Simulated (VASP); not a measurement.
# LaAu (Cmcm) in VASP: single point with PBEsol

Aim: the single point of LaAu with PBEsol.

All numbers are computed with VASP 6.6.1; they aren't measurements. Logs are shortened: lines on timing, memory, paths and dates and some standing lists are left out, and cuts for length are marked.

**1. The cell of the first run**

Symmetry: Cmcm, No. 63, orthorhombic system. The conventional cell has a = 3.942 Å, b = 11.365 Å, c = 4.753 Å, α = 90.00°, β = 90.00°, γ = 90.00°. La (site symmetry m2m) has 7 Au at 3.14 to 3.20 Å and 8 La at 3.90 to 4.03 Å within 4.1 Å. Au (site symmetry m2m) has 4 Au at 3.07 to 3.94 Å and 7 La at 3.14 to 3.20 Å within 4.0 Å.

**2. Single point, PBEsol**

The input, INCAR:

```
  ALGO = Normal
  EDIFF = 1E-6
  ENCUT = 520
  GGA = PS
  ISIF = 2
  ISMEAR = -1
  LASPH = T
  LCHARG = F
  LREAL = F
  LWAVE = F
  NBANDS = 30
  NELM = 60
  PREC = Accurate
  SIGMA = 0.05
```

The input, KPOINTS:

```
k-points
0
Gamma
  10 10 8
```

The input, POSCAR:

```
LaAu
1.0
    1.9708767287     -5.6826196815      0.0000000000
    1.9708767287      5.6826196815      0.0000000000
    0.0000000000      0.0000000000      4.7534412586
La Au
2 2
Direct
    0.8638674963      0.1361325037      0.7500000000
    0.1361325037      0.8638674963      0.2500000000
    0.5856360062      0.4143639938      0.7500000000
    0.4143639938      0.5856360062      0.2500000000
```

Potentials or basis: VASP PAW PBE potentials, release 64 (La, Au).

Run with:

```
cat potpaw_PBE.64/La/POTCAR potpaw_PBE.64/Au/POTCAR > POTCAR
mpirun -np 1 vasp_std > vasp.out
```

OUTCAR:

```text
EDIFF = 1E-6
   ENCUT = 520
   GGA = PS
   ISIF = 2
   ISMEAR = -1
   LASPH = T
   LREAL = F
   NELM = 60
   PREC = Accurate

 ion  position               nearest neighbor table
   1  0.864  0.136  0.750-   4 3.14   4 3.14   4 3.14   4 3.14   3 3.16   3 3.20   3 3.20
   2  0.136  0.864  0.250-   3 3.14   3 3.14   3 3.14   3 3.14   4 3.16   4 3.20   4 3.20
   3  0.586  0.414  0.750-   4 3.07   4 3.07   2 3.14   2 3.14   2 3.14   2 3.14   1 3.16   1 3.20
                             1 3.20
   4  0.414  0.586  0.250-   3 3.07   3 3.07   1 3.14   1 3.14   1 3.14   1 3.14   2 3.16   2 3.20
                             2 3.20

  LATTYP: Found a base centered orthorhombic cell.
 ALAT       =     3.9417534574
 B/A-ratio  =     2.8832953369
 C/A-ratio  =     1.2059204894

  Lattice vectors:

 A1 = (   1.9708767287,  -5.6826196815,   0.0000000000)
 A2 = (   1.9708767287,   5.6826196815,   0.0000000000)
 A3 = (   0.0000000000,   0.0000000000,   4.7534412586)

Analysis of symmetry for initial positions (statically):
=====================================================================
 Subroutine PRICEL returns:
 Original cell was already a primitive cell.

 Routine SETGRP: Setting up the symmetry group for a
 base centered orthorhombic supercell.

 Subroutine GETGRP returns: Found  8 space group operations
 (whereof  4 operations were pure point group operations)
 out of a pool of  8 trial point group operations.

The static configuration has the point symmetry C_2h.
 The point group associated with its full space group is D_2h.

Analysis of symmetry for dynamics (positions and initial velocities):
=====================================================================
 Subroutine PRICEL returns:
 Original cell was already a primitive cell.

 Routine SETGRP: Setting up the symmetry group for a
 base centered orthorhombic supercell.

 Subroutine GETGRP returns: Found  8 space group operations
 (whereof  4 operations were pure point group operations)
 out of a pool of  8 trial point group operations.

The dynamic configuration has the point symmetry C_2h.
 The point group associated with its full space group is D_2h.

 Subroutine INISYM returns: Found  8 space group operations
 (whereof  4 operations are pure point group operations),
 and found     1 'primitive' translations

----------------------------------------------------------------------------------------

                                     Primitive cell

  volume of cell :     106.4746

  direct lattice vectors                    reciprocal lattice vectors
     1.970876729 -5.682619682  0.000000000     0.253694203 -0.087987588  0.000000000
     1.970876729  5.682619682  0.000000000     0.253694203  0.087987588  0.000000000
     0.000000000  0.000000000  4.753441259     0.000000000  0.000000000  0.210373905

  length of vectors
     6.014692139  6.014692139  4.753441259     0.268519206  0.268519206  0.210373905

  position of ions in fractional coordinates (direct lattice)
     0.863867496  0.136132504  0.750000000
     0.136132504  0.863867496  0.250000000
     0.585636006  0.414363994  0.750000000
     0.414363994  0.585636006  0.250000000

  ion indices of the primitive-cell ions
   primitive index   ion index
                 1           1
                 2           2
                 3           3
                 4           4

----------------------------------------------------------------------------------------

 KPOINTS: k-points

Automatic generation of k-mesh.
 Grid dimensions read from file:
 generate k-points for:   10   10    8

 Generating k-lattice:

  Cartesian coordinates                     Fractional coordinates (reciprocal lattice)
     0.025369420 -0.008798759  0.000000000     0.100000000 -0.000000000  0.000000000
     0.025369420  0.008798759  0.000000000    -0.000000000  0.100000000  0.000000000
     0.000000000  0.000000000  0.026296738     0.000000000  0.000000000  0.125000000

  Length of vectors
     0.026851921  0.026851921  0.026296738

  Shift w.r.t. Gamma in fractional coordinates (k-lattice)
     0.000000000  0.000000000  0.000000000

 Subroutine IBZKPT returns following result:
 ===========================================

 Found    155 irreducible k-points:

 Following reciprocal coordinates:
            Coordinates               Weight
  0.000000  0.000000  0.000000      1.000000
  0.100000  0.000000  0.000000      4.000000
  0.200000  0.000000  0.000000      4.000000
  0.300000  0.000000  0.000000      4.000000
  0.400000  0.000000  0.000000      4.000000
  0.500000  0.000000  0.000000      2.000000
[... 16 lines left out ...]
  0.300000  0.300000  0.000000      2.000000
  0.400000  0.300000  0.000000      4.000000
 [... further k-points ...]
   k-points           NKPTS =    155   k-points in BZ     NKDIM =    155   number of bands    NBANDS=     30
   number of dos      NEDOS =    301   number of ions     NIONS =      4
   total plane-waves  NPLWV =  82944
   dimension x,y,z NGX =    48 NGY =   48 NGZ =   36
   dimension x,y,z NGXF=    96 NGYF=   96 NGZF=   72
   ions per type =               2   2
   NGX,Y,Z   is equivalent  to a cutoff of  13.27, 13.27, 12.59 a.u.
   NGXF,Y,Z  is equivalent  to a cutoff of  26.53, 26.53, 25.18 a.u.
 SYSTEM =  unknown system
   PREC   = accura    normal or accurate (medium, high low for compatibility)
   ISTART =      0    job   : 0-new  1-cont  2-samecut
   ICHARG =      2    charge: 1-file 2-atom 10-const
   ISPIN  =      1    spin polarized calculation?
   LNONCOLLINEAR =      F non collinear calculations
   LSORBIT =      F    spin-orbit coupling
   LASPH  =      T    aspherical Exc in radial PAW
   ENCUT  =  520.0 eV  38.22 Ry    6.18 a.u.  11.18 11.18  8.84*2*pi/ulx,y,z
   NELM   =     60;   NELMIN=  2; NELMDL= -5     # of ELM steps
   EDIFF  = 0.1E-05   stopping-criterion for ELM
   LREAL  =      F    real-space projection
   EDIFFG = 0.1E-04   stopping-criterion for IOM
   NSW    =      0    number of steps for IOM
   IBRION =     -1    ionic relax: 0-MD 1-quasi-New 2-CG
   NFREE  =      0    steps in history (QN), initial steepest desc. (CG)
   ISIF   =      2    stress and relaxation
   ISYM   =      2    0-nonsym 1-usesym 2-fastsym
   POTIM  = 0.5000    time-step for ionic-motion
   TEBEG  =    0.0;   TEEND  =   0.0 temperature during run
   PSTRESS=    0.0 pullay stress
   NELECT =      44.0000    total number of electrons
   NUPDOWN=      -1.0000    fix difference up-down
   EMIN   =  10.00;   EMAX   =-10.00  energy-range for DOS
   EFERMI =   0.00;   METHOD = LEGACY
   ISMEAR =    -1;   SIGMA  =   0.05  broadening in eV -4-tet -1-fermi 0-gaus
   EFERMI_NEDOS =   21; number of points for ismear=-14 and -15
   IALGO  =     38    algorithm
   IMIX   =      4    mixing-type and parameters
     AMIX     =   0.40;   BMIX     =  1.00
     AMIX_MAG =   1.60;   BMIX_MAG =  1.00
  volume/ion in A,a.u.               =      26.62       179.63
  Fermi-wavevector in a.u.,A,eV,Ry     =   1.219393  2.304318 20.230762  1.486919
  Thomas-Fermi vector in A             =   2.354647
   LORBIT       =      0    0 simple, 1 ext, 2 COOP (PROOUT), +10 PAW based schemes
   GGA     = PS    functional components
   LHFCALC =     F    Hartree Fock is set to
   AEXX    =    0.0000 exact exchange contribution
   IVDW    =     0    specifies the selected vdW correction
   LEPSILON=     F    determine dielectric tensor
   LRPA    =     F    only Hartree local field effects (RPA)
 non-spin polarized calculation
  energy-cutoff  :      520.00
  volume of cell :      106.47
 maximum number of plane-waves:      2888
 NGX is ok and might be reduce to    48
   NGX = 23   NGY = 23   NGZ = 17

 number of electron      44.0000000 magnetization

 Free energy of the ion-electron system (eV)
  ---------------------------------------------------
  ext. energy  EPLUGINS =         0.00000000
  ---------------------------------------------------
  free energy    TOTEN  =       -21.71668830 eV

  energy without entropy =      -21.69236341  energy(sigma->0) =      -21.70452585

 E-fermi :   8.6333     XC(G=0): -10.7570

 val. band max:        8.6297769965   @ k =  -0.1000   0.1000   0.1250
 cond. band min:       8.6347376999   @ k =   0.4000   0.0000   0.3750
 fundamental gap:      0.0049607034
 Fermi energy:         8.6332974238

 k-point     1 :       0.0000    0.0000    0.0000
  band No.  band energies     occupation
      1     -24.2441      2.00000
      2     -24.1417      2.00000
      3      -8.2833      2.00000
      4      -8.1060      2.00000
      5      -7.7567      2.00000
      6      -7.7067      2.00000
[... 22 lines left out ...]
     29      10.3993      0.00000
     30      10.5306      0.00000

 k-point     2 :       0.1000    0.0000    0.0000
  band No.  band energies     occupation
      1     -24.2381      2.00000
      2     -24.1400      2.00000
      3      -8.2702      2.00000
      4      -8.0977      2.00000
      5      -7.8237      2.00000
      6      -7.7339      2.00000
[... 22 lines left out ...]
     29      10.3571      0.00000
     30      10.5522      0.00000

 k-point     3 :       0.2000    0.0000    0.0000
  band No.  band energies     occupation
      1     -24.2218      2.00000
      2     -24.1360      2.00000
      3      -8.2396      2.00000
      4      -8.0742      2.00000
      5      -7.9817      2.00000
      6      -7.8802      2.00000
[... 22 lines left out ...]
     29      10.3150      0.00000
     30      10.5165      0.00000

 k-point     4 :       0.3000    0.0000    0.0000
  band No.  band energies     occupation
      1     -24.2004      2.00000
      2     -24.1322      2.00000
      3      -8.2314      2.00000
      4      -8.1710      2.00000
      5      -8.0399      2.00000
      6      -8.0030      2.00000
[... 22 lines left out ...]
     29      10.3995      0.00000
     30      10.4737      0.00000

 k-point     5 :       0.4000    0.0000    0.0000
  band No.  band energies     occupation
      1     -24.1810      2.00000
      2     -24.1310      2.00000
      3      -8.3307      2.00000
      4      -8.2772      2.00000
      5      -8.0197      2.00000
      6      -8.0047      2.00000
[... 22 lines left out ...]
     29      10.4408      0.00000
     30      10.4547      0.00000
[... 526 lines left out ...]
     29      10.4340      0.00000
     30      10.4808      0.00000

 k-point    22 :      -0.2000    0.2000    0.0000
  band No.  band energies     occupation
      1     -24.2341      2.00000
      2     -24.1510      2.00000
      3      -8.2432      2.00000
      4      -8.0716      2.00000
      5      -7.7755      2.00000
      6      -7.7466      2.00000
[... 22 lines left out ...]
     29      10.4527      0.00000
     30      10.5071      0.00000

 k-point    23 :       0.3000    0.3000    0.0000
  band No.  band energies     occupation
      1     -24.1676      2.00000
      2     -24.1440      2.00000
      3      -8.3946      2.00000
      4      -8.2021      2.00000
      5      -7.9774      2.00000
      6      -7.9540      2.00000
[... 22 lines left out ...]
     29      10.4488      0.00000
     30      10.5033      0.00000

 k-point    24 :       0.4000    0.3000    0.0000
  band No.  band energies     occupation
      1     -24.1732      2.00000
      2     -24.1584      2.00000
      3      -8.2857      2.00000
      4      -8.0799      2.00000
      5      -7.9443      2.00000
      6      -7.9351      2.00000
[... 22 lines left out ...]
     29      10.3769      0.00000
     30      10.4893      0.00000

 [... further k-points ...]
[... 5 lines left out ...]
  --------------------------------------------------------------------------------------
  -------------------------------------------------------------------------------------
  Total       -0.0918825     -0.1235277     -0.1146253      0.0000000     -0.0000000      0.0000000
  in kB       -1.3826021     -1.8587829     -1.7248239      0.0000000     -0.0000000      0.0000000
  external PRESSURE =      -1.6554030 kB  Pullay stress =       0.0000000 kB

 VOLUME and BASIS-vectors are now :
 -----------------------------------------------------------------------------
  energy-cutoff  :      520.00
  volume of cell :      106.47
      direct lattice vectors                 reciprocal lattice vectors
     1.970876729 -5.682619682  0.000000000     0.253694203 -0.087987588  0.000000000
     1.970876729  5.682619682  0.000000000     0.253694203  0.087987588  0.000000000
     0.000000000  0.000000000  4.753441259     0.000000000  0.000000000  0.210373905

 POSITION                                       TOTAL-FORCE (eV/Angst)
 -----------------------------------------------------------------------------------
      1.97088     -4.13544      3.56508         0.000000     -0.003923      0.000000
      1.97088      4.13544      1.18836         0.000000      0.003923     -0.000000
      1.97088     -0.97327      3.56508         0.000000      0.001377     -0.000000
      1.97088      0.97327      1.18836         0.000000     -0.001377     -0.000000
 -----------------------------------------------------------------------------------
    total drift:                               -0.000000     -0.000000     -0.000000

  FREE ENERGIE OF THE ION-ELECTRON SYSTEM (eV)
  ---------------------------------------------------
  free  energy   TOTEN  =       -21.7166882985 eV

  energy  without entropy=      -21.6923634056  energy(sigma->0) =      -21.70452585
```

It took 12 min on 1 thread of Intel Xeon Platinum 8488C (Sapphire Rapids), shared host; peak memory 0.63 GiB.

What came out:

- Free energy: -21.7167 eV
- Pressure: -0.2 GPa
- Largest force: 0.004 eV/Å
- Band gap on the k mesh: zero (bands 22 and 23 overlap by 1.74 eV)

Forces in eV/Å, atoms in the order of the input:
```
La   0.000 -0.004  0.000
La   0.000  0.004  0.000
Au   0.000  0.001  0.000
Au   0.000 -0.001  0.000
```

Caveat: the PAW data sets were made with another functional, which shifts forces and pressure a little; spin-orbit coupling is left out, which moves the levels of the heavy elements.
